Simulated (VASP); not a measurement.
Crystal: CaHBr.

```
CELL_PARAMETERS angstrom
3.85800 0.00000 0.00000
0.00000 3.85800 0.00000
0.00000 0.00000 7.91100
ATOMIC_POSITIONS crystal
Br 0.50000 0.00000 0.33000
Br 0.00000 0.50000 0.67000
Ca 0.50000 0.00000 0.86000
Ca 0.00000 0.50000 0.14000
H 0.50000 0.50000 0.00000
H 0.00000 0.00000 0.00000
```

```yaml
Program: VASP 6.6.1
Task: relaxation of cell and atoms
Functional: PBEsol
Potentials_or_basis: VASP PAW PBE potentials, release 64 (Br, Ca_sv, H)
Cutoff: 600 eV
k_mesh: 6 × 6 × 4
Occupations: gaussian, width 0.02 eV
Spin: no spin polarisation
```

At the start: pressure -0.6 GPa; volume 19.62 Å³/atom.

Task: How do energy, volume and symmetry change on relaxing?

Result: Over 9 steps the energy falls by 38.0 meV/atom and the volume is 19.27 Å³/atom (-1.8 %); space group P4/nmm (No. 129, to 0.05 Å).

The path:
```csv
step,energy change (eV),largest force (eV/Å),pressure (GPa),volume (Å³)
1,0.0000,1.1506,-0.59,117.75
2,-0.1371,0.7427,-0.30,116.53
3,-0.2195,0.1287,0.42,114.53
4,-0.2198,0.1036,0.38,114.63
5,-0.2240,0.0722,0.01,115.57
6,-0.2250,0.0509,-0.23,116.24
7,-0.2270,0.0402,-0.09,115.87
8,-0.2278,0.0281,0.07,115.44
9,-0.2280,0.0064,0.01,115.62
```

Final structure:
```
CELL_PARAMETERS angstrom
3.80376 0.00000 0.00000
0.00000 3.80376 0.00000
0.00000 0.00000 7.99139
ATOMIC_POSITIONS crystal
Br 0.50000 0.00000 0.32358
Br 0.00000 0.50000 0.67642
Ca 0.50000 0.00000 0.83993
Ca 0.00000 0.50000 0.16007
H 0.50000 0.50000 0.00000
H 0.00000 0.00000 0.00000
```

Caveat: the PAW data sets were made with another functional, which shifts forces and pressure a little.

The PBEsol cell relaxation behind this (6 atoms in its input) took 5 min of wall time on 2 MPI ranks of Intel Xeon Platinum 8259CL (Skylake/Cascade Lake). The command was `mpirun -np 2 vasp_std > vasp.out`. The host was shared with other jobs.
